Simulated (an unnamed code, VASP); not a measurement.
This is a calculation of MnHg for VASP 6.6.1.

The input INCAR:

```
SYSTEM = MnHg
  PREC = Accurate
  ENCUT = 520
  EDIFF = 1E-6
  ISMEAR = 0
  SIGMA = 0.02
  LREAL = .FALSE.
  LASPH = .TRUE.
  NELM = 150
  ALGO = Fast
  ISIF = 2
  LWAVE = .FALSE.
  LCHARG = .FALSE.
  ISPIN = 2
  MAGMOM = 0 4
  LORBIT = 11
  LMAXMIX = 4
  GGA = CA
  NBANDS = 24
```

KPOINTS

```
regular mesh
0
G
  8 8 8
  0 0 0
```

Contents of POSCAR:

```
MnHg
1.0
    3.3150000000      0.0000000000      0.0000000000
    0.0000000000      3.3150000000      0.0000000000
    0.0000000000      0.0000000000      3.3150000000
Hg Mn
1 1
Direct
    0.0000000000      0.0000000000      0.0000000000
    0.5000000000      0.5000000000      0.5000000000
```

Potentials or basis: VASP PAW LDA potentials, release 64 (Hg, Mn_pv).

The run is started by

```sh
$ cat potpaw_LDA.64/Hg/POTCAR potpaw_LDA.64/Mn_pv/POTCAR > POTCAR
$ mpirun -np 1 vasp_std > vasp.out
```

Q: Set up the same calculation for the unnamed code. Potentials there: unnamed-code PAW.

A: As run (the cutoff follows the program's own potentials):

File input.yaml:

```yaml
crystal:
  lattice:
    - [3.315, 0.0, 0.0]
    - [0.0, 3.315, 0.0]
    - [0.0, 0.0, 3.315]
  atoms:
    - { symbol: Hg, position: [0.0, 0.0, 0.0] }
    - { symbol: Mn, position: [0.5, 0.5, 0.5], spin: 4.0 }
hamiltonian:
  xc: lda
  pseudopotentials: { kind: paw }
magnetization:
  spin_polarized: true
kpoints:
  mp_grid: { grid: [8, 8, 8] }
scf:
  occupations: { method: gaussian, width: 0.02 }
output:
  forces: true
  stress: true
  eigenvalues: true
```

Potentials or basis: unnamed-code PAW.

The run is started by

```sh
$ dft run input.yaml --threads 2 --pin off --max-ram 5632MiB --backend cpu --events-out ev --progress --plain --runs-dir out
```

Both were run:

|  | VASP | unnamed code | unnamed code less VASP |
| --- | --- | --- | --- |
| gap on the k mesh at the Fermi level (eV) | none | none | - |
| pressure (GPa) | -9.7 | -10.2 | -0.51 |
| net moment per atom (μB) | 1.86 | 1.86 | +0.002 |
| size of the moment on the site where the two differ most (μB) | 3.63 | 3.70 | +0.077 |

Site moments also hang on the region over which each program counts them. A gap of «none» marks a metal or a gap that the smearing closes. The two sets of potentials don't hold the same shells in valence.

Caveats: the PAW data sets come from PBE, with cores solved anew for the run's functional, which leaves a small shift of forces and pressure (unnamed code). The runs have no spin-orbit coupling, so splittings on Hg are missing.

Run times:

- unnamed code: 2.6 s of wall time on 2 threads of an Arm Neoverse V1, started by `dft run input.yaml --threads 2 --pin off --max-ram 5632MiB --backend cpu --events-out ev --progress --plain --runs-dir out`.

Each time is that of a single run on a host shared with other jobs, which can slow it. A time includes anything else that the run computed. The unnamed code was a development build.
